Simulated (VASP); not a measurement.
# Band-edge properties of CdCl2 (P-4m2)

Aim: the gap of CdCl2, the masses at its band edges and their response to strain. The start is a computed cell from the Materials Project.

Program: VASP 6.6.1. Level of theory: PBEsol; plane waves and PAW (Cd, Cl), in the first sound run; inputs show where later runs differ. Results are calculated unless marked as measured.

### 1. Starting point

The structure is tetragonal, space group P-4m2 (No. 115). The conventional cell has a = 4.077 Å, b = 4.077 Å, c = 5.347 Å, α = 90.00°, β = 90.00°, γ = 90.00°. Nearest to Cd lie 4 Cl at 2.49 Å. Cl has 2 Cd at 2.49 Å nearest. Farther neighbours and most contacts between anions are not listed.

Coordinates:

```cif
data_structure
_symmetry_space_group_name_H-M 'P 1'
_symmetry_Int_Tables_number 1
_cell_length_a 4.0771
_cell_length_b 4.0771
_cell_length_c 5.3466
_cell_angle_alpha 90.000
_cell_angle_beta 90.000
_cell_angle_gamma 90.000
_cell_volume 88.87
loop_
_atom_site_label
_atom_site_type_symbol
_atom_site_fract_x
_atom_site_fract_y
_atom_site_fract_z
_atom_site_occupancy
Cd1 Cd 0.50000 0.50000 0.50000 1
Cl2 Cl 0.00000 0.50000 0.23115 1
Cl3 Cl 0.50000 0.00000 0.76885 1
```

### 2. Relaxation of the atoms

The cell is kept as given; the atoms are relaxed first, so that no residual force shifts the band edges.

INCAR reads:

```
SYSTEM = CdCl2
PREC = Accurate
ENCUT = 400
EDIFF = 1E-06
NELM = 100
ISMEAR = 0
SIGMA = 0.02
LREAL = .FALSE.
ALGO = Normal
GGA = PS
NBANDS = 19
LORBIT = 11
LWAVE = .FALSE.
LCHARG = .FALSE.
KPAR = 4
IBRION = 2
NSW = 40
ISIF = 2
EDIFFG = -0.005
```

POSCAR reads:

```
CdCl2
1.0
    4.0770760000      0.0000000000      0.0000000000
    0.0000000000      4.0770760000      0.0000000000
    0.0000000000      0.0000000000      5.3465560000
Cd Cl
1 2
Direct
    0.5000000000      0.5000000000      0.5000000000
    0.0000000000      0.5000000000      0.2311490000
    0.5000000000      0.0000000000      0.7688510000
```

KPOINTS reads:

```
Automatic mesh
0
Gamma
8 8 6
0 0 0
```

Potentials, in the order of the species: Cd and Cl (PBE family, release 64).

On the command line:

```console
$ mpirun -np 4 vasp_std
```

The program printed:

```text
[banner, memory and clock lines left out]
running    4 mpi-ranks, on    1 nodes
 distrk:  each k-point on    1 cores,    4 groups
 distr:  one band on    1 cores,    1 groups

 POSCAR found type information on POSCAR CdCl
 POSCAR found :  2 types and       3 ions
|                                                                             |
|               ----> ADVICE to this user running VASP <----                  |
|                                                                             |
|     You enforced a specific xc type in the INCAR file but a different       |
|     [... a line on the potential file left out ...]
|     I HOPE YOU KNOW WHAT YOU ARE DOING!                                     |
|                                                                             |

 LDA part: xc-table for (Slater+PW92), standard interpolation
 POSCAR, INCAR and KPOINTS ok, starting setup
 FFT: planning ... GRIDC
 FFT: planning ... GRID_SOFT
 FFT: planning ... GRID
 WAVECAR not read
 entering main loop
       N       E                     dE             d eps       ncg     rms          rms(c)
DAV:   1     0.158831072673E+03    0.15883E+03   -0.10858E+04  2288   0.983E+02
DAV:   2     0.131492552668E+01   -0.15752E+03   -0.15307E+03  2765   0.263E+02
DAV:   3    -0.873727263173E+01   -0.10052E+02   -0.10020E+02  2650   0.680E+01
DAV:   4    -0.884933875075E+01   -0.11207E+00   -0.11203E+00  2800   0.765E+00
DAV:   5    -0.885099111282E+01   -0.16524E-02   -0.16523E-02  2739   0.896E-01    0.774E+00
DAV:   6    -0.821936396591E+01    0.63163E+00   -0.11339E+00  2841   0.151E+01    0.643E+00
DAV:   7    -0.816348109978E+01    0.55883E-01   -0.39129E-01  2604   0.461E+00    0.321E+00
DAV:   8    -0.815968979595E+01    0.37913E-02   -0.86929E-02  2851   0.340E+00    0.599E-01
DAV:   9    -0.815750348420E+01    0.21863E-02   -0.13426E-02  2615   0.159E+00    0.192E-01
DAV:  10    -0.815793080937E+01   -0.42733E-03   -0.15850E-03  2531   0.292E-01    0.682E-02
DAV:  11    -0.815799431887E+01   -0.63509E-04   -0.55382E-05  2838   0.599E-02    0.322E-02
DAV:  12    -0.815805236496E+01   -0.58046E-04   -0.63008E-05  2465   0.622E-02    0.547E-03
DAV:  13    -0.815805383311E+01   -0.14681E-05   -0.27626E-06  2855   0.165E-02    0.602E-03
DAV:  14    -0.815805468986E+01   -0.85675E-06   -0.97563E-07  2021   0.617E-03
   1 F= -.81580547E+01 E0= -.81580547E+01  d E =-.815805E+01
 curvature:   0.00 expect dE= 0.000E+00 dE for cont linesearch  0.000E+00
 trial: gam= 0.00000 g(F)=  0.161E-02 g(S)=  0.000E+00 ort = 0.000E+00 (trialstep = 0.100E+01)
 search vector abs. value=  0.161E-02
 bond charge predicted
       N       E                     dE             d eps       ncg     rms          rms(c)
DAV:   1    -0.815899247962E+01   -0.93865E-03   -0.14382E-01  2298   0.178E+00    0.212E-01
DAV:   2    -0.815947169472E+01   -0.47922E-03   -0.52409E-03  2639   0.441E-01    0.827E-02
DAV:   3    -0.815945787789E+01    0.13817E-04   -0.45670E-05  2885   0.489E-02    0.548E-02
DAV:   4    -0.815945267137E+01    0.52065E-05   -0.85155E-05  2537   0.498E-02    0.153E-02
DAV:   5    -0.815945320849E+01   -0.53711E-06   -0.12824E-05  2490   0.201E-02    0.774E-03
DAV:   6    -0.815945174493E+01    0.14636E-05   -0.18158E-06  1894   0.778E-03    0.574E-03
DAV:   7    -0.815945133731E+01    0.40762E-06   -0.42353E-06  2451   0.106E-02
   2 F= -.81594513E+01 E0= -.81594513E+01  d E =-.139665E-02
[...]
3 F= -.81610349E+01 E0= -.81610349E+01  d E =-.298022E-02
 curvature:  -1.93 expect dE=-0.639E-05 dE for cont linesearch -0.639E-05
 ZBRENT: interpolating
 opt :   3.6941  next Energy=    -8.161041 (dE=-0.299E-02)
 bond charge predicted
       N       E                     dE             d eps       ncg     rms          rms(c)
DAV:   1    -0.816102915735E+01    0.57250E-05   -0.39049E-03  2301   0.295E-01    0.632E-02
DAV:   2    -0.816104128056E+01   -0.12123E-04   -0.15279E-04  2651   0.743E-02    0.130E-02
DAV:   3    -0.816104072742E+01    0.55314E-06   -0.15847E-06  2546   0.926E-03
   4 F= -.81610407E+01 E0= -.81610407E+01  d E =-.298604E-02
 curvature:  -1.82 expect dE=-0.612E-08 dE for cont linesearch -0.612E-08
 trial: gam= 0.00000 g(F)=  0.337E-08 g(S)=  0.000E+00 ort =-0.233E-05 (trialstep = 0.154E+01)
 search vector abs. value=  0.347E-08
 reached required accuracy - stopping structural energy minimisation
```

Wall time 20 s (4 MPI ranks of Intel Xeon Platinum 8488C (Sapphire Rapids), shared host); peak memory 0.83 GiB; 78 s of CPU time.

The logs omit lines about the potential files and the build; timing stands in the text.

Parts of OUTCAR (step 2):

```text
ion  position               nearest neighbor table
   1  0.500  0.500  0.500-   2 2.49   3 2.49   3 2.49   2 2.49
   2  0.000  0.500  0.231-   1 2.49   1 2.49
   3  0.500  0.000  0.769-   1 2.49   1 2.49

  LATTYP: Found a simple tetragonal cell.
 ALAT       =     4.0770760000
 C/A-ratio  =     1.3113702075

 Subroutine GETGRP returns: Found  8 space group operations
 (whereof  8 operations were pure point group operations)

The static configuration has the point symmetry D_2d.

 Found     60 irreducible k-points:

   k-points           NKPTS =     60   k-points in BZ     NKDIM =     60   number of bands    NBANDS=     19

   dimension x,y,z NGX =    28 NGY =   28 NGZ =   36
   dimension x,y,z NGXF=    56 NGYF=   56 NGZF=   72

   ENCUT  =  400.0 eV  29.40 Ry    5.42 a.u.   6.65  6.65  8.72*2*pi/ulx,y,z

   NELECT =      26.0000    total number of electrons

 k-points in reciprocal lattice and weights: Automatic mesh
   0.00000000  0.00000000  0.00000000       0.003
   0.12500000  0.00000000  0.00000000       0.010
   0.25000000  0.00000000  0.00000000       0.010
   0.37500000  0.00000000  0.00000000       0.010
   0.50000000  0.00000000  0.00000000       0.005
   0.12500000  0.12500000  0.00000000       0.010
   0.25000000  0.12500000  0.00000000       0.021
   0.37500000  0.12500000  0.00000000       0.021
   0.50000000  0.12500000  0.00000000       0.010
[...]
0.50000000  0.37500000  0.50000000       0.010
   0.50000000  0.50000000  0.50000000       0.003

 average (electrostatic) potential at core
       1 -40.8300       2 -95.1568       3 -95.1568

 E-fermi :  -1.3527

 k-point     1 :       0.0000    0.0000    0.0000
  band No.  band energies     occupation
    ...
      9      -2.8425      2.00000
     10      -2.8425      2.00000
     11      -1.5629      2.00000
     12      -1.5114      2.00000
     13      -1.5114      2.00000
     14       1.4745      0.00000
     15       4.4228      0.00000
     16       6.6841      0.00000
     17       8.0999      0.00000
     18       8.0999      0.00000
    ...

 k-point     2 :       0.1250    0.0000    0.0000
  band No.  band energies     occupation
    ...
      9      -3.0035      2.00000
     10      -2.7881      2.00000
     11      -1.7454      2.00000
     12      -1.6487      2.00000
     13      -1.5326      2.00000
     14       1.8146      0.00000
     15       4.6917      0.00000
     16       6.6997      0.00000
     17       8.0740      0.00000
     18       8.1308      0.00000
    ...

 k-point     3 :       0.2500    0.0000    0.0000
  band No.  band energies     occupation
    ...
      9      -3.1981      2.00000
     10      -2.6456      2.00000
     11      -2.1637      2.00000
     12      -1.8938      2.00000
     13      -1.5953      2.00000
     14       2.5092      0.00000
     15       5.3434      0.00000
     16       6.4817      0.00000
     17       8.1729      0.00000
     18       8.4944      0.00000
    ...

  Total       -0.3740697     -0.3740697     -0.1165568      0.0000000      0.0000000     -0.0000000
  in kB       -6.7435941     -6.7435941     -2.1012434      0.0000000      0.0000000     -0.0000000
  external PRESSURE =      -5.1961438 kB  Pullay stress =       0.0000000 kB

  energy-cutoff  :      400.00
  volume of cell :       88.87
      direct lattice vectors                 reciprocal lattice vectors
     4.077076000  0.000000000  0.000000000     0.245273819  0.000000000  0.000000000
     0.000000000  4.077076000  0.000000000     0.000000000  0.245273819  0.000000000
     0.000000000  0.000000000  5.346556000     0.000000000  0.000000000  0.187036290

 POSITION                                       TOTAL-FORCE (eV/Angst)
 -----------------------------------------------------------------------------------
      2.03854      2.03854      2.67328        -0.000000      0.000000      0.000000
      0.00000      2.03854      1.25888        -0.000000     -0.000000     -0.000187
      2.03854      0.00000      4.08767         0.000000     -0.000000      0.000187
 -----------------------------------------------------------------------------------
    total drift:                                0.000000      0.000000      0.000000

  FREE ENERGIE OF THE ION-ELECTRON SYSTEM (eV)
  ---------------------------------------------------
  free  energy   TOTEN  =        -8.1610407274 eV

  energy  without entropy=       -8.1610407274  energy(sigma->0) =       -8.16104073

 reached required accuracy - stopping structural energy minimisation

 total charge
# of ion       s       p       d       tot
------------------------------------------
    1        0.370   0.284   9.599  10.254
    2        1.588   3.482   0.000   5.071
    3        1.588   3.482   0.000   5.071
--------------------------------------------------
tot          3.547   7.248   9.599  20.395

[... 3 further parts left out ...]
```

CONTCAR:

```
CdCl2
   1.00000000000000
     4.0770759999999999    0.0000000000000000    0.0000000000000000
     0.0000000000000000    4.0770759999999999    0.0000000000000000
     0.0000000000000000    0.0000000000000000    5.3465559999999996
  Cd              Cl
     1     2
Direct
     0.5000000000000000    0.5000000000000000    0.5000000000000000
     0.0000000000000000    0.5000000000000000    0.2354569280349212
     0.5000000000000000    0.0000000000000000    0.7645430719650789
```

The gap is read on the k-mesh alone, so it is an upper bound where the band edges lie off the mesh. The PAW data sets were made with PBE, which is usual practice but a small mismatch for other functionals. The run keeps the 8 symmetry operations of its start, so it cannot find a distortion of lower symmetry.

The steps of the relaxation:

```tsv
step	energy less that of the first step (eV)	largest force (eV/Å)
1	0.0000	0.1292
2	-0.0014	0.0958
3	-0.0030	0.0059
4	-0.0030	0.0002
```

The atoms that moved most (Å):

```tsv
atom	dx	dy	dz	length
Cl2	0.000	0.000	0.023	0.023
Cl3	0.000	0.000	-0.023	0.023
```

The relaxed structure:

```cif
data_structure
_symmetry_space_group_name_H-M 'P 1'
_symmetry_Int_Tables_number 1
_cell_length_a 4.0771
_cell_length_b 4.0771
_cell_length_c 5.3466
_cell_angle_alpha 90.000
_cell_angle_beta 90.000
_cell_angle_gamma 90.000
_cell_volume 88.87
loop_
_atom_site_label
_atom_site_type_symbol
_atom_site_fract_x
_atom_site_fract_y
_atom_site_fract_z
_atom_site_occupancy
Cd1 Cd 0.50000 0.50000 0.50000 1
Cl2 Cl 0.00000 0.50000 0.23546 1
Cl3 Cl 0.50000 0.00000 0.76454 1
```

This step gave:

| Item | Value |
| --- | --- |
| SCF cycles | 32 |
| electrons | 26 |
| bands | 19 |
| irreducible k-points | 60 |
| symmetry operations | 8 |
| free energy (TOTEN) | -8.161 eV |
| Fermi energy | -1.353 eV |
| pressure | -0.5196 GPa |
| metallic | no |
| valence top at k | 0, 0, 0 |
| conduction bottom at k | 0, 0, 0 |
| least direct gap at k | 0, 0, 0 |
| gap on the k-mesh | 2.986 eV |
| least direct gap on the k-mesh | 2.986 eV |

The relaxation ends 1.0 meV an atom lower, with a largest force of 1.9e-4 eV/Å.

[end of part 1 of 10]

[Lines on the potential files, build, host, timing and source positions are cut from VASP's logs without a mark.]

[Logs are printed without paths, hosts, clocks, repeated set-up lines and the standing remarks that a program may print on its own settings, such as how far it seeks lower states.]

[Hosts, paths, dates, database ids (printed as entryN), source tags and the programs' standing remarks are cut or masked in the printed files.]

[In band tables of VASP the shares of atoms and orbitals are scaled to a sum of 1 inside the atoms' spheres.]

[Gaps and slopes under strain along one axis are those of the sampled path and mesh points; where strain splits equal valleys, another of them can be the edge.]
